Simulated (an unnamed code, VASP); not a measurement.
**Cu2O (Cuprite): VASP beside the unnamed code**

One calculation is typed for both programs; each brings its own data sets and cutoff. How far apart do they land?

Method: plane waves, with VASP 6.6.1 beside it; band structure at r2SCAN-EpsX and band structure at B3LYP, in the unnamed code.

### 1. Set-up

It takes space group Pn-3m (No. 224, cubic). The conventional cell has a = 4.269 Å, b = 4.269 Å, c = 4.269 Å, α = 90.00°, β = 90.00°, γ = 90.00°. Cu has 2 O at 1.85 Å nearest. Nearest to O lie 4 Cu at 1.85 Å. Farther neighbours and most contacts between anions are not listed.

Coordinates:

```cif
data_structure
_symmetry_space_group_name_H-M 'P 1'
_symmetry_Int_Tables_number 1
_cell_length_a 4.2685
_cell_length_b 4.2685
_cell_length_c 4.2685
_cell_angle_alpha 90.000
_cell_angle_beta 90.000
_cell_angle_gamma 90.000
_cell_volume 77.77
loop_
_atom_site_label
_atom_site_type_symbol
_atom_site_fract_x
_atom_site_fract_y
_atom_site_fract_z
_atom_site_occupancy
Cu1 Cu 0.25000 0.25000 0.25000 1
Cu2 Cu 0.25000 0.75000 0.75000 1
Cu3 Cu 0.75000 0.75000 0.25000 1
Cu4 Cu 0.75000 0.25000 0.75000 1
O5 O 0.00000 0.00000 0.00000 1
O6 O 0.50000 0.50000 0.50000 1
```

### 2. VASP: band structure, r2SCAN-EpsX

Levels along a path test the potential and the projectors away from the mesh points.

Lines of VASP's logs that name or quote its potential files are left out.

The input, INCAR:

```
SYSTEM = Cu2O
PREC = Accurate
ENCUT = 520
EDIFF = 1E-06
NELM = 100
ISMEAR = 0
SIGMA = 0.02
LREAL = .FALSE.
ALGO = Normal
LHFCALC = .TRUE.
AEXX = 0.111
METAGGA = R2SCAN
LASPH = .TRUE.
NBANDS = 34
PRECFOCK = Fast
HFRCUT = -1
LORBIT = 11
LWAVE = .FALSE.
LCHARG = .FALSE.
KPAR = 2
```

The input, POSCAR:

```
Cu2O
1.0
    4.2685000000      0.0000000000      0.0000000000
    0.0000000000      4.2685000000      0.0000000000
    0.0000000000      0.0000000000      4.2685000000
Cu O
4 2
Direct
    0.2500000000      0.2500000000      0.2500000000
    0.2500000000      0.7500000000      0.7500000000
    0.7500000000      0.7500000000      0.2500000000
    0.7500000000      0.2500000000      0.7500000000
    0.0000000000      0.0000000000      0.0000000000
    0.5000000000      0.5000000000      0.5000000000
```

The input, KPOINTS:

```
Automatic mesh
0
Gamma
3 3 3
0 0 0
```

The input, KPOINTS_OPT:

```
Line mode
6
Line-mode
Reciprocal
  0.00000000   0.00000000   0.00000000 GAMMA
  0.00000000   0.50000000   0.00000000 X

  0.00000000   0.50000000   0.00000000 X
  0.50000000   0.50000000   0.00000000 M

  0.50000000   0.50000000   0.00000000 M
  0.00000000   0.00000000   0.00000000 GAMMA

  0.00000000   0.00000000   0.00000000 GAMMA
  0.50000000   0.50000000   0.50000000 R

  0.50000000   0.50000000   0.50000000 R
  0.00000000   0.50000000   0.00000000 X

  0.50000000   0.50000000   0.00000000 M
  0.50000000   0.50000000   0.50000000 R
```

The projector-augmented-wave data sets are Cu and O (PBE family, release 64).

Launch:

```bash
mpirun -np 8 vasp_std
```

Numbers of over 12 decimals in the logs are rounded to 6 here.

What it wrote:

```text
[banner, memory and clock lines left out]
running    8 mpi-ranks, on    1 nodes
 distrk:  each k-point on    4 cores,    2 groups
 distr:  one band on    1 cores,    4 groups

 POSCAR found type information on POSCAR CuO
 POSCAR found :  2 types and       6 ions
|                                                                             |
|           W    W    AA    RRRRR   N    N  II  N    N   GGGG   !!!           |
|           W    W   A  A   R    R  NN   N  II  NN   N  G    G  !!!           |
|           W    W  A    A  R    R  N N  N  II  N N  N  G       !!!           |
|           W WW W  AAAAAA  RRRRR   N  N N  II  N  N N  G  GGG   !            |
|           WW  WW  A    A  R   R   N   NN  II  N   NN  G    G                |
|           W    W  A    A  R    R  N    N  II  N    N   GGGG   !!!           |
|                                                                             |
|     For optimal performance we recommend to set                             |
|       NCORE = 2 up to number-of-cores-per-socket                            |
|     NCORE specifies how many cores store one orbital (NPAR=cpu/NCORE).      |
|     This setting can greatly improve the performance of VASP for DFT.       |
|     The default, NCORE=1 might be grossly inefficient on modern             |
|     multi-core architectures or massively parallel machines. Do your        |
|     Unfortunately you need to use the default for GW and RPA                |
|     calculations (for HF NCORE is supported but not extensively tested      |
|     yet).                                                                   |
|                                                                             |

|                                                                             |
|               ----> ADVICE to this user running VASP <----                  |
|                                                                             |
|     You enforced a specific xc type in the INCAR file but a different       |
|     [... a line on the potential file left out ...]
|     I HOPE YOU KNOW WHAT YOU ARE DOING!                                     |
|                                                                             |

 LDA part: xc-table for (None), standard interpolation
|                                                                             |
|           W    W    AA    RRRRR   N    N  II  N    N   GGGG   !!!           |
|           W    W   A  A   R    R  NN   N  II  NN   N  G    G  !!!           |
|           W    W  A    A  R    R  N N  N  II  N N  N  G       !!!           |
|           W WW W  AAAAAA  RRRRR   N  N N  II  N  N N  G  GGG   !            |
|           WW  WW  A    A  R   R   N   NN  II  N   NN  G    G                |
|           W    W  A    A  R    R  N    N  II  N    N   GGGG   !!!           |
|                                                                             |
|     The number of bands has been changed from the values supplied in        |
|     The orbitals not found in the WAVECAR file will be initialized with     |
|     random numbers, which is usually adequate. For correlated               |
|     calculations, however, you should redo the groundstate calculation.     |
|     I found NBANDS = 34. Now, NBANDS = 36.                                  |
|                                                                             |

 found WAVECAR, reading the header
  number of bands has changed, file:    34 present:    36
  trying to continue reading WAVECAR, but it might fail
 POSCAR, INCAR and KPOINTS ok, starting setup
 FFT: planning ... GRIDC
 FFT: planning ... GRID_SOFT
 FFT: planning ... GRID
 HFRCUT set to (new)   7.943898
 reading WAVECAR
 random initialization beyond band           34
 the WAVECAR file was read successfully
 initial charge from wavefunction
 entering main loop
       N       E                     dE             d eps       ncg     rms          rms(c)
DAV:   1    -0.580807685465E+02   -0.58081E+02   -0.25289E+00   360   0.279E+01    0.350E+00
DAV:   2    -0.578337087473E+02    0.24706E+00   -0.18337E+00   360   0.269E+01    0.865E-01
DAV:   3    -0.578539242795E+02   -0.20216E-01   -0.12673E-01   444   0.670E+00    0.342E-01
DAV:   4    -0.578569211931E+02   -0.29969E-02   -0.15631E-02   416   0.118E+00    0.281E-01
DAV:   5    -0.578567605407E+02    0.16065E-03   -0.14686E-03   400   0.907E-01    0.146E-01
DAV:   6    -0.578568105121E+02   -0.49971E-04   -0.50330E-04   432   0.293E-01    0.822E-02
DAV:   7    -0.578568342283E+02   -0.23716E-04   -0.33554E-05   400   0.692E-02    0.514E-02
DAV:   8    -0.578568447441E+02   -0.10516E-04   -0.15186E-05   408   0.348E-02    0.326E-02
DAV:   9    -0.578568474182E+02   -0.26740E-05   -0.27613E-06   268   0.187E-02    0.200E-02
DAV:  10    -0.578568477627E+02   -0.34454E-06   -0.14367E-06   216   0.126E-02
   1 F= -.57856848E+02 E0= -.57856848E+02  d E =-.285764E-14
 Start KPOINTS_OPT (optional k-point list driver)
k-point batch [1-4\36]
       N       E                     dE             ncg
DAV:   1     0.234583206189E+04    0.13454E+04      288
DAV:   2     0.265355432648E+03   -0.20805E+04      288
DAV:   3    -0.986459595914E+02   -0.36400E+03      344
DAV:   4    -0.129930081767E+03   -0.31284E+02      420
DAV:   5    -0.130571572708E+03   -0.64149E+00      424
DAV:   6    -0.130577320232E+03   -0.57475E-02      416
DAV:   7    -0.130577424669E+03   -0.10444E-03      416
DAV:   8    -0.130577428853E+03   -0.41837E-05      312
DAV:   9    -0.130577429097E+03   -0.24421E-06      296
[...]
k-point batch [33-36\36]
       N       E                     dE             ncg
DAV:   1     0.231490433433E+04   -0.56152E+04      288
DAV:   2     0.222989426043E+03   -0.20919E+04      292
DAV:   3    -0.113041966375E+03   -0.33603E+03      344
DAV:   4    -0.137908410742E+03   -0.24866E+02      364
DAV:   5    -0.138389939212E+03   -0.48153E+00      336
DAV:   6    -0.138399000615E+03   -0.90614E-02      332
DAV:   7    -0.138399290836E+03   -0.29022E-03      368
DAV:   8    -0.138399303913E+03   -0.13078E-04      288
DAV:   9    -0.138399304652E+03   -0.73898E-06      192
```

From OUTCAR (step 2):

```text
ion  position               nearest neighbor table
   1  0.250  0.250  0.250-   5 1.85   6 1.85
   2  0.250  0.750  0.750-   5 1.85   6 1.85
   3  0.750  0.750  0.250-   5 1.85   6 1.85
   4  0.750  0.250  0.750-   5 1.85   6 1.85
   5  0.000  0.000  0.000-   1 1.85   2 1.85   3 1.85   4 1.85
   6  0.500  0.500  0.500-   1 1.85   2 1.85   3 1.85   4 1.85

  LATTYP: Found a simple cubic cell.
 ALAT       =     4.2685000000

 Subroutine GETGRP returns: Found 48 space group operations
 (whereof 24 operations were pure point group operations)

The static configuration has the point symmetry T_d .
 The point group associated with its full space group is O_h .

 Found      4 irreducible k-points:

   k-points           NKPTS =      4   k-points in BZ     NKDIM =     27   number of bands    NBANDS=     36

   dimension x,y,z NGX =    32 NGY =   32 NGZ =   32
   dimension x,y,z NGXF=    64 NGYF=   64 NGZF=   64

   ENCUT  =  520.0 eV  38.22 Ry    6.18 a.u.   7.94  7.94  7.94*2*pi/ulx,y,z

   NELECT =      56.0000    total number of electrons

 k-points in reciprocal lattice and weights: Automatic mesh
   0.00000000  0.00000000  0.00000000       0.037
   0.33333333  0.00000000  0.00000000       0.222
   0.33333333  0.33333333  0.00000000       0.444
   0.33333333  0.33333333  0.33333333       0.296

  exchange ACFDT corr.  =         0.00000000  see jH, gK, PRB 81, 115126

 average (electrostatic) potential at core
       1 -67.3122       2 -67.3123       3 -67.3122       4 -67.3122       5 -72.1712
       6 -72.1712

 E-fermi :   4.0411

 k-point     1 :       0.0000    0.0000    0.0000
  band No.  band energies     occupation
    ...
     24       2.0013      2.00000
     25       2.0013      2.00000
     26       3.9375      2.00000
     27       3.9375      2.00000
     28       3.9376      2.00000
     29       5.6679      0.00000
     30       6.3262      0.00000
     31       6.3262      0.00000
     32      13.5869      0.00000
     33      13.5870      0.00000
    ...

 k-point     2 :       0.3333    0.0000    0.0000
  band No.  band energies     occupation
    ...
     24       2.0590      2.00000
     25       2.2161      2.00000
     26       2.2161      2.00000
     27       3.7038      2.00000
     28       3.7038      2.00000
     29       6.6029      0.00000
     30       7.8538      0.00000
     31       7.9067      0.00000
     32      11.2814      0.00000
     33      13.1366      0.00000
    ...

 k-point     3 :       0.3333    0.3333    0.0000
  band No.  band energies     occupation
    ...
     24       2.2373      2.00000
     25       2.3075      2.00000
     26       2.3462      2.00000
     27       3.2553      2.00000
     28       3.5079      2.00000
     29       7.0329      0.00000
     30       7.5844      0.00000
     31       8.8066      0.00000
     32       9.6526      0.00000
     33      12.0505      0.00000
    ...

  energy-cutoff  :      520.00
  volume of cell :       77.77
      direct lattice vectors                 reciprocal lattice vectors
     4.268500000  0.000000000  0.000000000     0.234274335  0.000000000  0.000000000
     0.000000000  4.268500000  0.000000000     0.000000000  0.234274335  0.000000000
     0.000000000  0.000000000  4.268500000     0.000000000  0.000000000  0.234274335

 POSITION                                       TOTAL-FORCE (eV/Angst)
 -----------------------------------------------------------------------------------
      1.06713      1.06713      1.06713         0.000000      0.000000     -0.000000
      1.06713      3.20138      3.20138        -0.000000     -0.000000     -0.000000
      3.20138      3.20138      1.06713        -0.000000      0.000000      0.000000
      3.20138      1.06713      3.20138         0.000000     -0.000000     -0.000000
      0.00000      0.00000      0.00000         0.000000      0.000000      0.000000
      2.13425      2.13425      2.13425         0.000000     -0.000000      0.000000
 -----------------------------------------------------------------------------------
    total drift:                               -0.000001      0.000175      0.000037

  FREE ENERGIE OF THE ION-ELECTRON SYSTEM (eV)
  ---------------------------------------------------
  free  energy   TOTEN  =       -57.8568477627 eV

  energy  without entropy=      -57.8568477627  energy(sigma->0) =      -57.85684776

 total charge
# of ion       s       p       d       tot
------------------------------------------
    1        0.427   0.324   9.285  10.036
    2        0.427   0.324   9.285  10.036
    3        0.427   0.324   9.285  10.036
    4        0.427   0.324   9.285  10.036
    5        1.549   3.522   0.000   5.071
    6        1.549   3.522   0.000   5.071
--------------------------------------------------
tot          4.807   8.340  37.139  50.287

[... 1 further part left out ...]
```

The k-mesh is coarse for unscreened exact exchange, which converges slowly with it.

(Part 1 of 3 ends here.)

[Lines on the potential files, build, host, timing and source positions are cut from VASP's logs without a mark.]

[Logs are printed without paths, hosts, clocks, repeated set-up lines and the standing remarks that a program may print on its own settings, such as how far it seeks lower states.]

[Hosts, paths, dates, database ids (printed as entryN), source tags and the programs' standing remarks are cut or masked in the printed files.]
